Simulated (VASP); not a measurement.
# MoPd (P-6m2) in VASP: further runs

Runs on MoPd. Level: PBEsol. Tasks: single point, relaxation of cell and atoms.

All numbers are computed with VASP 6.6.1; they aren't measurements. Logs are shortened: lines on timing, memory, paths and dates and some standing lists are left out, and cuts for length are marked.

## 1. The cell of the first run

The structure is hexagonal, space group P-6m2 (No. 187). Conventional cell: a = 2.740 Å, b = 2.740 Å, c = 4.539 Å, α = 90.00°, β = 90.00°, γ = 120.00°. Mo (site symmetry -6m2) has 6 Mo at 2.74 Å and 6 Pd at 2.77 Å within 3.6 Å. Within 3.6 Å of Pd (site symmetry -6m2) lie 6 Pd at 2.74 Å and 6 Mo at 2.77 Å.

## 2. Single point, PBEsol

File INCAR:

```
PREC = Accurate
ENCUT = 500
EDIFF = 1E-6
ISMEAR = -1
SIGMA = 0.05
LREAL = False
LASPH = True
NELM = 120
ALGO = Normal
ISIF = 2
LWAVE = False
LCHARG = False
GGA = PS
NBANDS = 19
GGA_COMPAT = False
```

File KPOINTS:

```
Automatic mesh
0
Gamma
  8 8 5
```

File POSCAR:

```
MoPd
1.0
    2.7396799128      0.0000000000      0.0000000000
   -1.3698399564      2.3726324028      0.0000000000
    0.0000000000      0.0000000000      4.5388145074
Mo Pd
1 1
Direct
    0.6666666667      0.3333333333      0.5000000000
    0.3333333333      0.6666666667      0.0000000000
```

Potentials or basis: VASP PAW PBE potentials, release 64 (Mo_sv, Pd).

Started as:

```console
$ cat potpaw_PBE.64/Mo_sv/POTCAR potpaw_PBE.64/Pd/POTCAR > POTCAR
$ mpirun -np 1 vasp_std > vasp.out
```

OUTCAR:

```text
PREC = Accurate
   ENCUT = 500
   EDIFF = 1E-6
   ISMEAR = -1
   LREAL = False
   LASPH = True
   NELM = 120
   ISIF = 2
   GGA = PS

 ion  position               nearest neighbor table
   1  0.667  0.333  0.500-   2 2.77   2 2.77   2 2.77   2 2.77   2 2.77   2 2.77
   2  0.333  0.667  0.000-   1 2.77   1 2.77   1 2.77   1 2.77   1 2.77   1 2.77

  LATTYP: Found a hexagonal cell.
 ALAT       =     2.7396799128
 C/A-ratio  =     1.6566951804

  Lattice vectors:

 A1 = (   2.7396799128,   0.0000000000,   0.0000000000)
 A2 = (  -1.3698399564,   2.3726324028,   0.0000000000)
 A3 = (   0.0000000000,   0.0000000000,   4.5388145074)

Analysis of symmetry for initial positions (statically):
=====================================================================
 Subroutine PRICEL returns:
 Original cell was already a primitive cell.

 Routine SETGRP: Setting up the symmetry group for a
 hexagonal supercell.

 Subroutine GETGRP returns: Found 12 space group operations
 (whereof 12 operations were pure point group operations)
 out of a pool of 24 trial point group operations.

The static configuration has the point symmetry D_3h.

Analysis of symmetry for dynamics (positions and initial velocities):
=====================================================================
 Subroutine PRICEL returns:
 Original cell was already a primitive cell.

 Routine SETGRP: Setting up the symmetry group for a
 hexagonal supercell.

 Subroutine GETGRP returns: Found 12 space group operations
 (whereof 12 operations were pure point group operations)
 out of a pool of 24 trial point group operations.

The dynamic configuration has the point symmetry D_3h.

 Subroutine INISYM returns: Found 12 space group operations
 (whereof 12 operations are pure point group operations),
 and found     1 'primitive' translations

----------------------------------------------------------------------------------------

                                     Primitive cell

  volume of cell :      29.5034

  direct lattice vectors                    reciprocal lattice vectors
     2.739679913  0.000000000  0.000000000     0.365006144  0.210736395  0.000000000
    -1.369839956  2.372632403  0.000000000     0.000000000  0.421472791  0.000000000
     0.000000000  0.000000000  4.538814507     0.000000000  0.000000000  0.220321848

  length of vectors
     2.739679913  2.739679913  4.538814507     0.421472791  0.421472791  0.220321848

  position of ions in fractional coordinates (direct lattice)
     0.666666667  0.333333333  0.500000000
     0.333333333  0.666666667  0.000000000

  ion indices of the primitive-cell ions
   primitive index   ion index
                 1           1
                 2           2

----------------------------------------------------------------------------------------

 KPOINTS: Automatic mesh

Automatic generation of k-mesh.
 Grid dimensions read from file:
 generate k-points for:    8    8    5

 Generating k-lattice:

  Cartesian coordinates                     Fractional coordinates (reciprocal lattice)
     0.045625768  0.026342049  0.000000000     0.125000000 -0.000000000  0.000000000
     0.000000000  0.052684099  0.000000000     0.000000000  0.125000000  0.000000000
     0.000000000  0.000000000  0.044064370     0.000000000  0.000000000  0.200000000

  Length of vectors
     0.052684099  0.052684099  0.044064370

  Shift w.r.t. Gamma in fractional coordinates (k-lattice)
     0.000000000  0.000000000  0.000000000

 Subroutine IBZKPT returns following result:
 ===========================================

 Found     30 irreducible k-points:

 Following reciprocal coordinates:
            Coordinates               Weight
  0.000000  0.000000  0.000000      1.000000
  0.125000 -0.000000  0.000000      6.000000
  0.250000 -0.000000  0.000000      6.000000
  0.375000  0.000000  0.000000      6.000000
  0.500000 -0.000000  0.000000      3.000000
  0.125000  0.125000  0.000000      6.000000
[... 16 lines left out ...]
  0.250000 -0.000000  0.400000     12.000000
  0.375000  0.000000  0.400000     12.000000
 [... further k-points ...]
   k-points           NKPTS =     30   k-points in BZ     NKDIM =     30   number of bands    NBANDS=     19
   number of dos      NEDOS =    301   number of ions     NIONS =      2
   total plane-waves  NPLWV =  14400
   dimension x,y,z NGX =    20 NGY =   20 NGZ =   36
   dimension x,y,z NGXF=    40 NGYF=   40 NGZF=   72
   ions per type =               1   1
   NGX,Y,Z   is equivalent  to a cutoff of  12.14, 12.14, 13.19 a.u.
   NGXF,Y,Z  is equivalent  to a cutoff of  24.27, 24.27, 26.37 a.u.
 SYSTEM =  unknown system
   PREC   = accura    normal or accurate (medium, high low for compatibility)
   ISTART =      0    job   : 0-new  1-cont  2-samecut
   ICHARG =      2    charge: 1-file 2-atom 10-const
   ISPIN  =      1    spin polarized calculation?
   LNONCOLLINEAR =      F non collinear calculations
   LSORBIT =      F    spin-orbit coupling
[... 80 lines left out ...]
     19      28.7633      0.00000

 k-point     3 :       0.2500   -0.0000    0.0000
  band No.  band energies     occupation
      1     -48.9769      2.00000
      2     -23.2161      2.00000
      3     -23.0837      2.00000
      4     -22.5561      2.00000
      5       5.8303      2.00000
      6       6.7423      2.00000
[... 11 lines left out ...]
     18      25.1109      0.00000
     19      27.6943      0.00000

 k-point     4 :       0.3750    0.0000    0.0000
  band No.  band energies     occupation
      1     -48.8995      2.00000
      2     -23.5413      2.00000
      3     -23.1446      2.00000
      4     -22.6641      2.00000
      5       6.1177      2.00000
      6       6.7892      2.00000
[... 11 lines left out ...]
     18      21.6887      0.00000
     19      25.7101      0.00000

 k-point     5 :       0.5000   -0.0000    0.0000
  band No.  band energies     occupation
      1     -48.8671      2.00000
      2     -23.7254      2.00000
      3     -23.1147      2.00000
      4     -22.7082      2.00000
      5       5.9472      2.00000
      6       6.4305      2.00000
[... 11 lines left out ...]
     18      22.0020      0.00000
     19      24.4983      0.00000

 k-point     6 :       0.1250    0.1250    0.0000
  band No.  band energies     occupation
      1     -48.9994      2.00000
      2     -23.2368      2.00000
      3     -22.9229      2.00000
      4     -22.5484      2.00000
      5       5.5492      2.00000
      6       6.8404      2.00000
[... 11 lines left out ...]
     18      26.9476      0.00000
     19      27.3808      0.00000

 k-point     7 :       0.2500    0.1250    0.0000
  band No.  band energies     occupation
      1     -48.9224      2.00000
      2     -23.3400      2.00000
      3     -23.1657      2.00000
      4     -22.7088      2.00000
      5       6.5788      2.00000
      6       7.0218      2.00000
[... 11 lines left out ...]
     18      23.0765      0.00000
     19      25.0766      0.00000

 k-point     8 :       0.3750    0.1250    0.0000
  band No.  band energies     occupation
      1     -48.8673      2.00000
      2     -23.6244      2.00000
      3     -23.1148      2.00000
      4     -22.8221      2.00000
      5       6.3490      2.00000
      6       6.5580      2.00000
[... 256 lines left out ...]
 k-point    20 :       0.3750    0.2500    0.2000
  band No.  band energies     occupation
      1     -48.8445      2.00000
      2     -23.4912      2.00000
      3     -23.1370      2.00000
      4     -23.0920      2.00000
      5       6.5985      2.00000
      6       7.2582      2.00000
[... 11 lines left out ...]
     18      23.5216      0.00000
     19      23.7807      0.00000

 k-point    21 :       0.0000    0.0000    0.4000
  band No.  band energies     occupation
      1     -49.0831      2.00000
      2     -23.3346      2.00000
      3     -22.4002      2.00000
      4     -22.4002      2.00000
      5       5.3115      2.00000
      6       6.2752      2.00000
[... 11 lines left out ...]
     18      25.5282      0.00000
     19      27.8421      0.00000

 k-point    22 :       0.1250   -0.0000    0.4000
  band No.  band energies     occupation
      1     -49.0521      2.00000
      2     -23.3026      2.00000
      3     -22.6045      2.00000
      4     -22.4466      2.00000
      5       5.7669      2.00000
      6       6.7062      2.00000
[... 11 lines left out ...]
     18      26.5649      0.00000
     19      28.0333      0.00000

 k-point    23 :       0.2500   -0.0000    0.4000
  band No.  band energies     occupation
      1     -48.9764      2.00000
      2     -23.2245      2.00000
      3     -23.0811      2.00000
      4     -22.5569      2.00000
      5       6.3610      2.00000
      6       6.9335      2.00000
[... 11 lines left out ...]
     18      26.5573      0.00000
     19      27.3668      0.00000

 k-point    24 :       0.3750    0.0000    0.4000
  band No.  band energies     occupation
      1     -48.8995      2.00000
      2     -23.5373      2.00000
      3     -23.1455      2.00000
      4     -22.6652      2.00000
      5       6.0299      2.00000
      6       6.4141      2.00000
[... 11 lines left out ...]
     18      24.8455      0.00000
     19      26.5088      0.00000

 [... further k-points ...]
[... 5 lines left out ...]
  --------------------------------------------------------------------------------------
  -------------------------------------------------------------------------------------
  Total        0.0191227      0.0191227      0.0461685     -0.0000000      0.0000000      0.0000000
  in kB        1.0384520      1.0384520      2.5071704     -0.0000000      0.0000000      0.0000000
  external PRESSURE =       1.5280248 kB  Pullay stress =       0.0000000 kB

 VOLUME and BASIS-vectors are now :
 -----------------------------------------------------------------------------
  energy-cutoff  :      500.00
  volume of cell :       29.50
      direct lattice vectors                 reciprocal lattice vectors
     2.739679913  0.000000000  0.000000000     0.365006144  0.210736395  0.000000000
    -1.369839956  2.372632403  0.000000000     0.000000000  0.421472791  0.000000000
     0.000000000  0.000000000  4.538814507     0.000000000  0.000000000  0.220321848

 POSITION                                       TOTAL-FORCE (eV/Angst)
 -----------------------------------------------------------------------------------
      1.36984      0.79088      2.26941        -0.000000      0.000000      0.000000
     -0.00000      1.58175      0.00000         0.000000      0.000000      0.000000
 -----------------------------------------------------------------------------------
    total drift:                               -0.000000      0.000000      0.000000

  FREE ENERGIE OF THE ION-ELECTRON SYSTEM (eV)
  ---------------------------------------------------
  free  energy   TOTEN  =       -17.7138405091 eV

  energy  without entropy=      -17.6954377516  energy(sigma->0) =      -17.70463913
```

Run time: 7.9 s. Hardware: 1 thread of AMD EPYC 9R45 (Zen 5), shared host; peak memory 0.12 GiB.

What came out:

```yaml
Free_energy: -17.7138 eV
Pressure: 0.2 GPa
Band_gap_on_the_k_mesh: zero (band 12 reaches 12.95 eV, above the bottom of band 13 at 10.80 eV)
```

Caveat: the PAW data sets were made with another functional, which shifts forces and pressure a little.

## 3. Single point, PBEsol

This run uses another cell than the first one, of 14.97 Å³/atom, 1.015 times its volume.

File INCAR:

```
ALGO = Normal ; EDIFF = 1E-6
ENCUT = 500 ; GGA = PS
GGA_COMPAT = False ; ISIF = 2
ISMEAR = -1 ; LASPH = True
LCHARG = False ; LREAL = False
LWAVE = False ; NBANDS = 19
NELM = 120 ; PREC = Accurate
SIGMA = 0.05
```

File KPOINTS:

```
k-points
0
Gamma
  8 8 5
```

File POSCAR:

```
MoPd
1.0
    2.7533103855      0.0000000000      0.0000000000
   -1.3766551928      2.3844367384      0.0000000000
    0.0000000000      0.0000000000      4.5613960458
Mo Pd
1 1
Direct
    0.6666666667      0.3333333333      0.5000000000
    0.3333333333      0.6666666667      0.0000000000
```

Potentials or basis: VASP PAW PBE potentials, release 64 (Mo_sv, Pd).

Started as:

```console
$ cat potpaw_PBE.64/Mo_sv/POTCAR potpaw_PBE.64/Pd/POTCAR > POTCAR
$ mpirun -np 1 vasp_std > vasp.out
```

Wall time 7.7 s (1 thread of AMD EPYC 9R45 (Zen 5), shared host); peak memory 0.12 GiB.

It converged, with:

```yaml
Free_energy: -17.7093 eV
Pressure: -3.5 GPa
Band_gap_on_the_k_mesh: zero (band 12 reaches 12.68 eV, above the bottom of band 13 at 10.57 eV)
```

Stress tensor (GPa, compression positive):
```
-3.59  0.00  0.00
 0.00 -3.59  0.00
 0.00  0.00 -3.26
```

Levels at points of the mesh, in eV from the Fermi level:
```tsv
k point	band 9	band 10	band 11	band 12	band 13	band 14	band 15	band 16
(0.00, 0.00, 0.00)	-2.68	-2.28	-2.28	-0.59	-0.59	0.53	2.35	2.35
(0.50, 0.00, 0.00)	-2.38	-2.18	-1.20	-0.75	2.17	3.14	4.40	6.41
```

Caveat: the PAW data sets were made with another functional, which shifts forces and pressure a little.

## 4. Single point, PBEsol

This run uses another cell than the first one, of 14.53 Å³/atom, 0.985 times its volume.

File INCAR:

```
ALGO = Normal
EDIFF = 1E-6
ENCUT = 500
GGA = PS
GGA_COMPAT = F
ISIF = 2
ISMEAR = -1
LASPH = T
LCHARG = F
LREAL = F
LWAVE = F
NBANDS = 19
NELM = 120
PREC = Accurate
SIGMA = 0.05
```

File KPOINTS:

```
k-points
0
Gamma
  9 9 5
```

File POSCAR:

```
MoPd
1.0
    2.7259124447      0.0000000000      0.0000000000
   -1.3629562224      2.3607094256      0.0000000000
    0.0000000000      0.0000000000      4.5160060094
Mo Pd
1 1
Direct
    0.6666666667      0.3333333333      0.5000000000
    0.3333333333      0.6666666667      0.0000000000
```

Started as:

```console
$ cat potpaw_PBE.64/Mo_sv/POTCAR potpaw_PBE.64/Pd/POTCAR > POTCAR
$ mpirun -np 1 vasp_std > vasp.out
```

Wall time 9.4 s (1 thread of AMD EPYC 9R45 (Zen 5), shared host); peak memory 0.12 GiB.

The run converged. Its results:

```
Free energy            : -17.7017 eV
Pressure               : 3.9 GPa
Band gap on the k mesh : zero (band 12 reaches 13.24 eV, above the bottom of band 13 at 11.16 eV)
```

Stress tensor (GPa, compression positive):
```
4.75 0.00 0.00
0.00 4.75 0.00
0.00 0.00 2.14
```

Levels at points of the mesh, in eV from the Fermi level:
```csv
k point,band 9,band 10,band 11,band 12,band 13,band 14,band 15,band 16
"(0.00, 0.00, 0.00)",-2.67,-2.19,-2.19,-0.57,-0.57,0.68,2.55,2.55
```

Caveat: the PAW data sets were made with another functional, which shifts forces and pressure a little.

## 5. Single point, PBEsol

File INCAR:

```
ALGO     = Normal         # electronic algorithm
EDIFF    = 1E-6           # SCF threshold, eV
ENCUT    = 500            # plane-wave cutoff, eV
GGA      = PS             # functional
GGA_COMPAT= F            
ISIF     = 2              # what is computed and relaxed
ISMEAR   = -1             # smearing method
LASPH    = T              # aspherical terms in the spheres
LCHARG   = F              # write CHGCAR
LREAL    = F              # projectors in reciprocal space
LWAVE    = F              # write WAVECAR
NBANDS   = 19             # bands
NELM     = 120            # most SCF steps
PREC     = Accurate       # precision mode
SIGMA    = 0.05           # smearing width, eV
```

KPOINTS is that of step 4.

File POSCAR:

```
MoPd
1.0
    2.7396799128      0.0000000000      0.0000000000
   -1.3698399564      2.3726324028      0.0000000000
    0.0000000000      0.0000000000      4.5388145074
Mo Pd
1 1
Direct
    0.6666666667      0.3333333333      0.5000000000
    0.3333333333      0.6666666667      0.0000000000
```

Started as:

```console
$ cat potpaw_PBE.64/Mo_sv/POTCAR potpaw_PBE.64/Pd/POTCAR > POTCAR
$ mpirun -np 1 vasp_std > vasp.out
```

Run time: 9.5 s. Hardware: 1 thread of AMD EPYC 9R45 (Zen 5), shared host; peak memory 0.12 GiB.

The run converged. Its results:

```yaml
Free_energy: -17.7071 eV
Pressure: 0.0 GPa
Band_gap_on_the_k_mesh: zero (band 12 reaches 12.96 eV, above the bottom of band 13 at 10.92 eV)
```

Stress tensor (GPa, compression positive):
```
 0.79  0.00  0.00
 0.00  0.79  0.00
 0.00  0.00 -1.70
```

Levels at points of the mesh, in eV from the Fermi level:
```csv
k point,band 10,band 11,band 12,band 13,band 14,band 15
"(0.00, 0.00, 0.00)",-2.15,-2.15,-0.55,-0.55,0.67,2.50
```

Caveat: the PAW data sets were made with another functional, which shifts forces and pressure a little.

## 6. Relaxation of cell and atoms, PBEsol

This run uses another cell than the first one, of 15.43 Å³/atom, 1.046 times its volume.

File INCAR:

```
ALGO = Normal
EDIFF = 1E-7
EDIFFG = -0.02
ENCUT = 500
GGA = PS
GGA_COMPAT = F
IBRION = 2
ISIF = 3
ISMEAR = -1
LASPH = T
LCHARG = F
LREAL = F
LWAVE = F
NELM = 120
NELMIN = 4
NSW = 80
PREC = Accurate
SIGMA = 0.05
```

File KPOINTS:

```
k-points
0
Gamma
  8 8 5
```

File POSCAR:

```
MoPd
1.0
    2.7938960000      0.0000000000      0.0000000000
   -1.3969480000      2.4195849115      0.0000000000
    0.0000000000      0.0000000000      4.5663710000
Mo Pd
1 1
Direct
    0.6666666667      0.3333333333      0.5000000000
    0.3333333333      0.6666666667      0.0000000000
```

Potentials or basis: VASP PAW PBE potentials, release 64 (Mo_sv, Pd).

Started as:

```console
$ cat potpaw_PBE.64/Mo_sv/POTCAR potpaw_PBE.64/Pd/POTCAR > POTCAR
$ mpirun -np 1 vasp_std > vasp.out
```

Wall time 46 s (1 thread of AMD EPYC 9R45 (Zen 5), shared host); peak memory 0.13 GiB.

The run converged. Its results:

```yaml
Free_energy: -17.7145 eV
Relaxed_volume: 14.76 Å³/atom
Relaxed_cell: a = 2.740 Å, b = 2.740 Å, c = 4.541 Å, α = 90.00°, β = 90.00°, γ = 120.00°
Space_group_after_relaxing_to_0.05_Å: P-6m2 (No. 187)
Energy_gained_by_relaxing: 24.4 meV/atom
Ionic_steps: 10
Pressure_after_relaxing: 0.0 GPa
Band_gap_on_the_k_mesh: zero (band 12 reaches 12.94 eV, above the bottom of band 13 at 10.80 eV)
```

The path:
| step | energy change (eV) | largest force (eV/Å) | pressure (GPa) | volume (Å³) |
| --- | --- | --- | --- | --- |
| 1 | 0.0000 | 0.0000 | -10.17 | 30.87 |
| 2 | 0.2104 | 0.0000 | 32.20 | 26.69 |
| 3 | -0.0475 | 0.0000 | -0.20 | 29.54 |
| 4 | -0.0476 | 0.0000 | 0.16 | 29.49 |
| 5 | -0.0476 | 0.0000 | 0.39 | 29.47 |
| 6 | -0.0487 | 0.0000 | 0.19 | 29.50 |
| 7 | -0.0488 | 0.0000 | 0.21 | 29.49 |
| 8 | -0.0488 | 0.0000 | 0.22 | 29.49 |
| 9 | -0.0487 | 0.0000 | -0.39 | 29.56 |
| 10 | -0.0488 | 0.0000 | 0.00 | 29.52 |

Final structure:
```cif
data_structure
_symmetry_space_group_name_H-M 'P 1'
_symmetry_Int_Tables_number 1
_cell_length_a 2.7398
_cell_length_b 2.7398
_cell_length_c 4.5407
_cell_angle_alpha 90.000
_cell_angle_beta 90.000
_cell_angle_gamma 120.000
_cell_volume 29.52
loop_
_atom_site_label
_atom_site_type_symbol
_atom_site_fract_x
_atom_site_fract_y
_atom_site_fract_z
_atom_site_occupancy
Mo1 Mo 0.66667 0.33333 0.50000 1
Pd1 Pd 0.33333 0.66667 0.00000 1
```

Levels at points of the mesh, in eV from the Fermi level:
| k point | band 9 | band 10 | band 11 | band 12 | band 13 | band 14 | band 15 | band 16 |
| --- | --- | --- | --- | --- | --- | --- | --- | --- |
| (0.00, 0.00, 0.00) | -2.73 | -2.32 | -2.32 | -0.61 | -0.61 | 0.53 | 2.40 | 2.40 |
| (0.50, 0.00, 0.00) | -2.42 | -2.23 | -1.23 | -0.76 | 2.22 | 3.21 | 4.49 | 6.51 |

Caveat: the PAW data sets were made with another functional, which shifts forces and pressure a little.

## 7. Overview

| task | cell | k mesh | gap on the mesh (eV) | pressure (GPa) |
| --- | --- | --- | --- | --- |
| single point | a = 2.740, b = 2.740, c = 4.539 Å, angles 90.0, 90.0, 120.0°, 2 atoms | 8 × 8 × 5 | none | 0.2 |
| single point | a = 2.753, b = 2.753, c = 4.561 Å, angles 90.0, 90.0, 120.0°, 2 atoms | 8 × 8 × 5 | none | -3.5 |
| single point | a = 2.726, b = 2.726, c = 4.516 Å, angles 90.0, 90.0, 120.0°, 2 atoms | 9 × 9 × 5 | none | 3.9 |
| single point | a = 2.740, b = 2.740, c = 4.539 Å, angles 90.0, 90.0, 120.0°, 2 atoms | 9 × 9 × 5 | none | 0.0 |
| relaxation of cell and atoms | relaxed from a = 2.794, b = 2.794, c = 4.566 Å, angles 90.0, 90.0, 120.0°, 2 atoms | 8 × 8 × 5 | none | 0.0 |

Alike in all rows: level PBEsol; potentials or basis VASP PAW PBE potentials, release 64 (Mo_sv, Pd); no spin polarisation; cutoff (eV) 500; smearing fermi-dirac 0.05 eV.

Caveats: the PAW data sets were made with another functional, which shifts forces and pressure a little.

Total energies depend on the potentials used, so only differences within one code and one set of settings carry meaning.
